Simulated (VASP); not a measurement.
# K2Au2F7 (a cell with a defect) in VASP: further runs

The runs below take K2Au2F7 (a cell with a defect) through single point, with PBE.

Everything below comes from runs of VASP 6.6.1. Logs are shortened: lines on timing, memory, paths and dates and some standing lists are left out, and cuts for length are marked.

### 1 The crystal as given

The cell holds a defect, 11 atoms: a = 5.943 Å, b = 5.943 Å, c = 7.038 Å, α = 65.02°, β = 65.02°, γ = 90.00°.

### 2 Single point, PBE

INCAR reads:

```
SYSTEM = K2Au2F7
PREC = Accurate
ENCUT = 520
EDIFF = 1E-7
ISMEAR = 0
SIGMA = 0.1
LREAL = .False.
LASPH = .True.
NELM = 100
ALGO = Fast
ISIF = 2
LWAVE = .False.
LCHARG = .False.
GGA = PE
NBANDS = 56
```

KPOINTS reads:

```
regular mesh
0
Gamma
  3 3 3
  0 0 0
```

POSCAR reads:

```
K2Au2F7
1.0
    0.0000000000      5.9434410000      0.0000002600
    5.9434410000      0.0000000000      0.0000002600
    2.9717207500      2.9717207500     -5.6457727400
F K Au
7 2 2
Direct
    0.2893034087      0.4502256757      0.7572219764
    0.4045575798      0.9057564644      0.7998167033
    0.9491440643      0.7905285418      0.7570766039
    0.7219160908      0.5587786086      0.2294237463
    0.1462918438      0.6475223599      0.3448931255
    0.0573437522      0.2231872425      0.2295857684
    0.5871981905      0.0884519255      0.2011404334
    0.2756685099      0.2335117862      0.4938167476
    0.7322479155      0.7768732428      0.4938141368
    0.4678462211     -0.0309007169      0.0289988849
    0.0056718757      0.5069249377     -0.0074581229
```

Potentials or basis: VASP PAW PBE potentials, release 64 (F, K_sv, Au).

The run is started by

```bash
$ cat potpaw_PBE.64/F/POTCAR potpaw_PBE.64/K_sv/POTCAR potpaw_PBE.64/Au/POTCAR > POTCAR
$ mpirun -np 1 vasp_std > vasp.out
```

OUTCAR:

```text
SYSTEM = K2Au2F7
   PREC = Accurate
   ENCUT = 520
   EDIFF = 1E-7
   ISMEAR = 0
   LREAL = .False.
   LASPH = .True.
   NELM = 100
   ISIF = 2
   GGA = PE

 ion  position               nearest neighbor table
   1  0.289  0.450  0.757-  11 1.95   9 2.64   8 2.69
   2  0.405  0.906  0.800-  10 1.98   9 2.62   8 2.62
   3  0.949  0.791  0.757-  11 1.95   8 2.64   9 2.69
   4  0.722  0.559  0.229-  11 1.94   8 2.65   9 2.70
   5  0.146  0.648  0.345-  10 2.25   8 2.50   9 2.50
   6  0.057  0.223  0.230-  11 1.94   9 2.65   8 2.70
   7  0.587  0.088  0.201-  10 1.98   8 2.59   9 2.59
   8  0.276  0.234  0.494-   5 2.50   7 2.59   2 2.62   3 2.64   4 2.65   1 2.69   6 2.70
   9  0.732  0.777  0.494-   5 2.50   7 2.59   2 2.62   1 2.64   6 2.65   3 2.69   4 2.70
  10  0.468  0.969  0.029-   2 1.98   7 1.98   5 2.25
  11  0.006  0.507  0.993-   4 1.94   6 1.94   3 1.95   1 1.95

  LATTYP: Found a body centered tetragonal cell.
 ALAT       =     5.9434410000
 C/A-ratio  =     1.8998331101

  Lattice vectors:

 A1 = (  -2.9717207500,   2.9717202500,   5.6457730000)
 A2 = (   2.9717202500,  -2.9717207500,   5.6457730000)
 A3 = (   2.9717207500,   2.9717207500,  -5.6457727400)

Analysis of symmetry for initial positions (statically):
=====================================================================
 Subroutine PRICEL returns:
 Original cell was already a primitive cell.

 Routine SETGRP: Setting up the symmetry group for a
 body centered tetragonal supercell.

 Subroutine GETGRP returns: Found  1 space group operations
 (whereof  1 operations were pure point group operations)
 out of a pool of 16 trial point group operations.

The static configuration has the point symmetry C_1 .

Analysis of symmetry for dynamics (positions and initial velocities):
=====================================================================
 Subroutine PRICEL returns:
 Original cell was already a primitive cell.

 Routine SETGRP: Setting up the symmetry group for a
 body centered tetragonal supercell.

 Subroutine GETGRP returns: Found  1 space group operations
 (whereof  1 operations were pure point group operations)
 out of a pool of 16 trial point group operations.

The dynamic configuration has the point symmetry C_1 .

 Subroutine INISYM returns: Found  1 space group operations
 (whereof  1 operations are pure point group operations),
 and found     1 'primitive' translations
[... 111 lines left out ...]
   TEBEG  =    0.0;   TEEND  =   0.0 temperature during run
   PSTRESS=    0.0 pullay stress
   NELECT =      89.0000    total number of electrons
   NUPDOWN=      -1.0000    fix difference up-down
   EMIN   =  10.00;   EMAX   =-10.00  energy-range for DOS
   EFERMI =   0.00;   METHOD = LEGACY
   ISMEAR =     0;   SIGMA  =   0.10  broadening in eV -4-tet -1-fermi 0-gaus
   EFERMI_NEDOS =   21; number of points for ismear=-14 and -15
   IALGO  =     68    algorithm
   IMIX   =      4    mixing-type and parameters
     AMIX     =   0.40;   BMIX     =  1.00
     AMIX_MAG =   1.60;   BMIX_MAG =  1.00
  volume/ion in A,a.u.               =      18.13       122.35
  Fermi-wavevector in a.u.,A,eV,Ry     =   1.251042  2.364126 21.294545  1.565105
  Thomas-Fermi vector in A             =   2.385008
   LORBIT       =      0    0 simple, 1 ext, 2 COOP (PROOUT), +10 PAW based schemes
   GGA     = PE    functional components
   LHFCALC =     F    Hartree Fock is set to
   AEXX    =    0.0000 exact exchange contribution
   IVDW    =     0    specifies the selected vdW correction
   LEPSILON=     F    determine dielectric tensor
   LRPA    =     F    only Hartree local field effects (RPA)
 non-spin polarized calculation
 RMM-DIIS sequential band-by-band and
 Gauss-broadening in eV      SIGMA  =   0.10
  energy-cutoff  :      520.00
  volume of cell :      199.43
 maximum number of plane-waves:      5387
 NGX is ok and might be reduce to    48
   NGX = 23   NGY = 23   NGZ = 27

 number of electron      89.0000003 magnetization

 Free energy of the ion-electron system (eV)
  ---------------------------------------------------
  ext. energy  EPLUGINS =         0.00000000
  ---------------------------------------------------
  free energy    TOTEN  =       -39.41606011 eV

  energy without entropy =      -39.36491261  energy(sigma->0) =      -39.39048636

 E-fermi :  -0.6087     XC(G=0):  -8.5039

 val. band max:       -0.6416222721   @ k =  -0.3333  -0.3333   0.3333
 cond. band min:      -0.5930832750   @ k =   0.0000   0.3333   0.0000
 fundamental gap:      0.0485389970
 Fermi energy:        -0.6086754446

 k-point     1 :       0.0000    0.0000    0.0000
  band No.  band energies     occupation
      1     -27.7393      2.00000
      2     -27.6991      2.00000
      3     -23.1717      2.00000
      4     -22.9568      2.00000
      5     -22.7899      2.00000
      6     -22.7451      2.00000
[... 815 lines left out ...]
     55       9.3437      0.00000
     56       9.4685      0.00000

------------------------ aborting loop because EDIFF is reached ----------------------------------------

  FORCE on cell =-STRESS in cart. coord.  units (eV):
  Direction    XX          YY          ZZ          XY          YZ          ZX
  --------------------------------------------------------------------------------------
  -------------------------------------------------------------------------------------
  Total        3.8460773      3.8438259      3.0501772      0.1553335     -0.7564209     -0.7569817
  in kB       30.8979217     30.8798348     24.5039626      1.2478902     -6.0767978     -6.0813026
  external PRESSURE =      28.7605731 kB  Pullay stress =       0.0000000 kB

 VOLUME and BASIS-vectors are now :
 -----------------------------------------------------------------------------
  energy-cutoff  :      520.00
  volume of cell :      199.43
      direct lattice vectors                 reciprocal lattice vectors
     0.000000000  5.943441000  0.000000260    -0.000000004  0.168252697  0.088561839
     5.943441000  0.000000000  0.000000260     0.168252697 -0.000000004  0.088561839
     2.971720750  2.971720750 -5.645772740     0.000000008  0.000000008 -0.177123664

 POSITION                                       TOTAL-FORCE (eV/Angst)
 -----------------------------------------------------------------------------------
      4.92614      3.96971     -4.27510        -0.087243      0.008341      0.069465
      7.76014      4.78130     -4.51558        -0.082088     -0.082255      0.045478
      6.94828      7.89100     -4.27428         0.008571     -0.087684      0.069933
      4.00285      4.97245     -1.29527         0.047944     -0.042593     -0.179329
      4.87344      1.89440     -1.94719         0.289767      0.289707      0.589752
      2.00876      1.02308     -1.29619        -0.042301      0.047982     -0.179083
      1.12344      4.08771     -1.13559        -0.009921     -0.010313     -0.123854
      2.85535      3.10590     -2.78798         0.046786     -0.092099     -0.052587
      6.08478      5.81955     -2.78796        -0.092130      0.046942     -0.052462
      5.84596      2.86679     -0.16372        -0.071462     -0.071275     -0.163767
      5.96244      2.98327     -5.60367        -0.007923     -0.006752     -0.023546
 -----------------------------------------------------------------------------------
    total drift:                                0.001189      0.001552      0.001015

  FREE ENERGIE OF THE ION-ELECTRON SYSTEM (eV)
  ---------------------------------------------------
  free  energy   TOTEN  =       -39.4160601125 eV

  energy  without entropy=      -39.3649126150  energy(sigma->0) =      -39.39048636
```

OSZICAR:

```text
N       E                     dE             d eps       ncg     rms          rms(c)
DAV:   1     0.750563567162E+03    0.75056E+03   -0.47333E+04  1568   0.150E+03
DAV:   2     0.829178827303E+01   -0.74227E+03   -0.72070E+03  1800   0.395E+02
DAV:   3    -0.475278728396E+02   -0.55820E+02   -0.55405E+02  1912   0.111E+02
[... 17 lines left out ...]
RMM:  21    -0.394160587789E+02   -0.14776E-05   -0.12995E-05  2673   0.911E-03    0.199E-03
RMM:  22    -0.394160594291E+02   -0.65021E-06   -0.65678E-06  2607   0.655E-03    0.778E-04
RMM:  23    -0.394160598390E+02   -0.40998E-06   -0.34530E-06  2375   0.474E-03    0.732E-04
RMM:  24    -0.394160600476E+02   -0.20853E-06   -0.18297E-06  2042   0.349E-03    0.436E-04
RMM:  25    -0.394160601125E+02   -0.64916E-07   -0.90488E-07  1669   0.265E-03
   1 F= -.39416060E+02 E0= -.39390486E+02  d E =-.511475E-01
```

stdout:

```text
[... 24 lines left out ...]
```

It took 6.1 min on 1 thread of Intel Xeon Platinum 8488C (Sapphire Rapids), shared host; peak memory 0.42 GiB.

Results:

| Property | Result |
| --- | --- |
| Free energy | -39.4161 eV |
| Pressure | 2.9 GPa |
| Largest force | 0.718 eV/Å |
| Band gap on the k mesh | none (metal or under the smearing width) |

Forces in eV/Å, atoms in the order of the input:
```
F   -0.087  0.008  0.069
F   -0.082 -0.082  0.045
F    0.009 -0.088  0.070
F    0.048 -0.043 -0.179
F    0.290  0.290  0.590
F   -0.042  0.048 -0.179
F   -0.010 -0.010 -0.124
K    0.047 -0.092 -0.053
K   -0.092  0.047 -0.052
Au  -0.071 -0.071 -0.164
Au  -0.008 -0.007 -0.024
```

Caveat: the k mesh is coarse (spacing up to 0.40 Å⁻¹), so the values aren't converged; an odd number of electrons without spin polarisation forces a metal; a magnetic or distorted state may lie lower. Spin-orbit coupling is left out, which matters for the levels of Au.

### 3 Single point, PBE

INCAR reads:

```
SYSTEM = K2Au2F7
  PREC = Accurate
  ENCUT = 520
  EDIFF = 1E-6
  ISMEAR = 0
  SIGMA = 0.1
  LREAL = .False.
  LASPH = .True.
  NELM = 100
  ALGO = Fast
  ISIF = 2
  LWAVE = .False.
  LCHARG = .False.
  GGA = PE
  NBANDS = 56
```

KPOINTS is that of step 2.

POSCAR reads:

```
K2Au2F7
1.0
    0.0000000000      5.9434410000      0.0000002600
    5.9434410000      0.0000000000      0.0000002600
    2.9717207500      2.9717207500     -5.6457727400
F K Au
7 2 2
Direct
    0.2882295829      0.4468797655      0.7635022502
    0.4002642457      0.9015539867      0.8083542411
    0.9457200856      0.7895738397      0.7633400510
    0.7182532669      0.5606302670      0.2277694112
    0.0731533809      0.5744755948      0.4230145772
    0.0590649259      0.2196303290      0.2279383411
    0.5954841454      0.0968376542      0.1919517894
    0.2799998349      0.2243965236      0.4971394104
    0.7230400695      0.7812874719      0.4971385708
    0.4798355918     -0.0188327722      0.0188727256
    0.0035799343      0.5049437066     -0.0043820162
```

Potentials or basis: VASP PAW PBE potentials, release 64 (F, K_sv, Au).

The run is started by

```bash
$ cat potpaw_PBE.64/F/POTCAR potpaw_PBE.64/K_sv/POTCAR potpaw_PBE.64/Au/POTCAR > POTCAR
$ mpirun -np 1 vasp_std > vasp.out
```

It took 4.7 min on 1 thread of Intel Xeon Platinum 8488C (Sapphire Rapids), shared host; peak memory 0.42 GiB.

The run converged. Its results:

```yaml
Free_energy: -38.8344 eV
Pressure: 3.1 GPa
Largest_force: 0.842 eV/Å
Band_gap_on_the_k_mesh: none (metal or under the smearing width)
```

Forces in eV/Å, atoms in the order of the input:
```
F   -0.108  0.060  0.071
F   -0.145 -0.145  0.036
F    0.061 -0.108  0.071
F    0.084 -0.102 -0.168
F    0.344  0.344  0.687
F   -0.102  0.084 -0.168
F    0.038  0.037 -0.155
K    0.009 -0.057 -0.050
K   -0.057  0.009 -0.050
Au  -0.110 -0.110 -0.284
Au  -0.014 -0.013  0.009
```

Stress tensor (GPa, compression positive):
```
 3.37  0.21 -0.96
 0.21  3.37 -0.96
-0.96 -0.96  2.46
```

Levels at points of the mesh, in eV from the Fermi level:
| k point | band 40 | band 41 | band 42 | band 43 | band 44 | band 45 | band 46 | band 47 | band 48 | band 49 |
| --- | --- | --- | --- | --- | --- | --- | --- | --- | --- | --- |
| (0.00, 0.00, 0.00) | -0.65 | -0.60 | -0.53 | -0.47 | -0.27 | -0.08 | 1.81 | 3.91 | 6.80 | 7.47 |

Caveat: the k mesh is coarse (spacing up to 0.40 Å⁻¹), so the values aren't converged; an odd number of electrons without spin polarisation forces a metal; a magnetic or distorted state may lie lower.

### 4 Single point, PBE

INCAR reads:

```
SYSTEM = K2Au2F7
PREC = Accurate
ENCUT = 520
EDIFF = 1E-7
ISMEAR = 0
SIGMA = 0.1
LREAL = .False.
LASPH = .True.
NELM = 100
ALGO = Fast
ISIF = 2
LWAVE = .False.
LCHARG = .True.
GGA = PE
LELF = .True.
LVHAR = .True.
NBANDS = 56
```

KPOINTS reads:

```
Automatic mesh
0
Gamma
  3 3 3
  0 0 0
```

POSCAR reads:

```
K2Au2F7
1.0
    0.0000000000      5.9434410000      0.0000002600
    5.9434410000      0.0000000000      0.0000002600
    2.9717207500      2.9717207500     -5.6457727400
F K Au
7 2 2
Direct
    0.2843775034      0.4435067015      0.7688478423
    0.4001697042      0.9015592192      0.8103927574
    0.9422469998      0.7858229686      0.7686854660
    0.7149470359      0.5587708410      0.2312725629
   -0.0003896212      0.5010315252      0.5000801945
    0.0571126071      0.2164252006      0.2314321053
    0.5989792884      0.1004337489      0.1898643873
    0.2810333165      0.2197876509      0.5000995010
    0.7183254100      0.7824179113      0.5001002556
    0.4995713068      0.0009867326      0.0001098397
   -0.0003127961      0.5011505817      0.0000639647
```

The run is started by

```bash
$ cat potpaw_PBE.64/F/POTCAR potpaw_PBE.64/K_sv/POTCAR potpaw_PBE.64/Au/POTCAR > POTCAR
$ mpirun -np 1 vasp_std > vasp.out
```

Wall time 6 min (1 thread of Intel Xeon Platinum 8488C (Sapphire Rapids), shared host); peak memory 0.42 GiB.

Results (log left out):

- Free energy: -38.5952 eV
- Pressure: 3.4 GPa
- Largest force: 0.187 eV/Å
- Band gap on the k mesh: none (metal or under the smearing width)

Forces in eV/Å, atoms in the order of the input:
```
F   -0.107  0.089  0.124
F   -0.109 -0.110  0.079
F    0.089 -0.107  0.125
F    0.106 -0.088 -0.124
F    0.000  0.000  0.000
F   -0.088  0.106 -0.124
F    0.107  0.107 -0.075
K    0.006 -0.006  0.001
K   -0.006  0.006  0.001
Au   0.005  0.005 -0.005
Au  -0.003 -0.002 -0.002
```

Stress tensor (GPa, compression positive):
```
 3.68  0.25 -0.83
 0.25  3.67 -0.83
-0.83 -0.83  2.98
```

Levels at points of the mesh, in eV from the Fermi level:
```tsv
k point	band 40	band 41	band 42	band 43	band 44	band 45	band 46	band 47	band 48	band 49
(0.00, 0.00, 0.00)	-0.61	-0.36	-0.33	-0.25	-0.20	-0.10	1.89	4.07	6.94	7.46
```

Caveat: the k mesh is coarse (spacing up to 0.40 Å⁻¹), so the values aren't converged; an odd number of electrons without spin polarisation forces a metal; a magnetic or distorted state may lie lower.
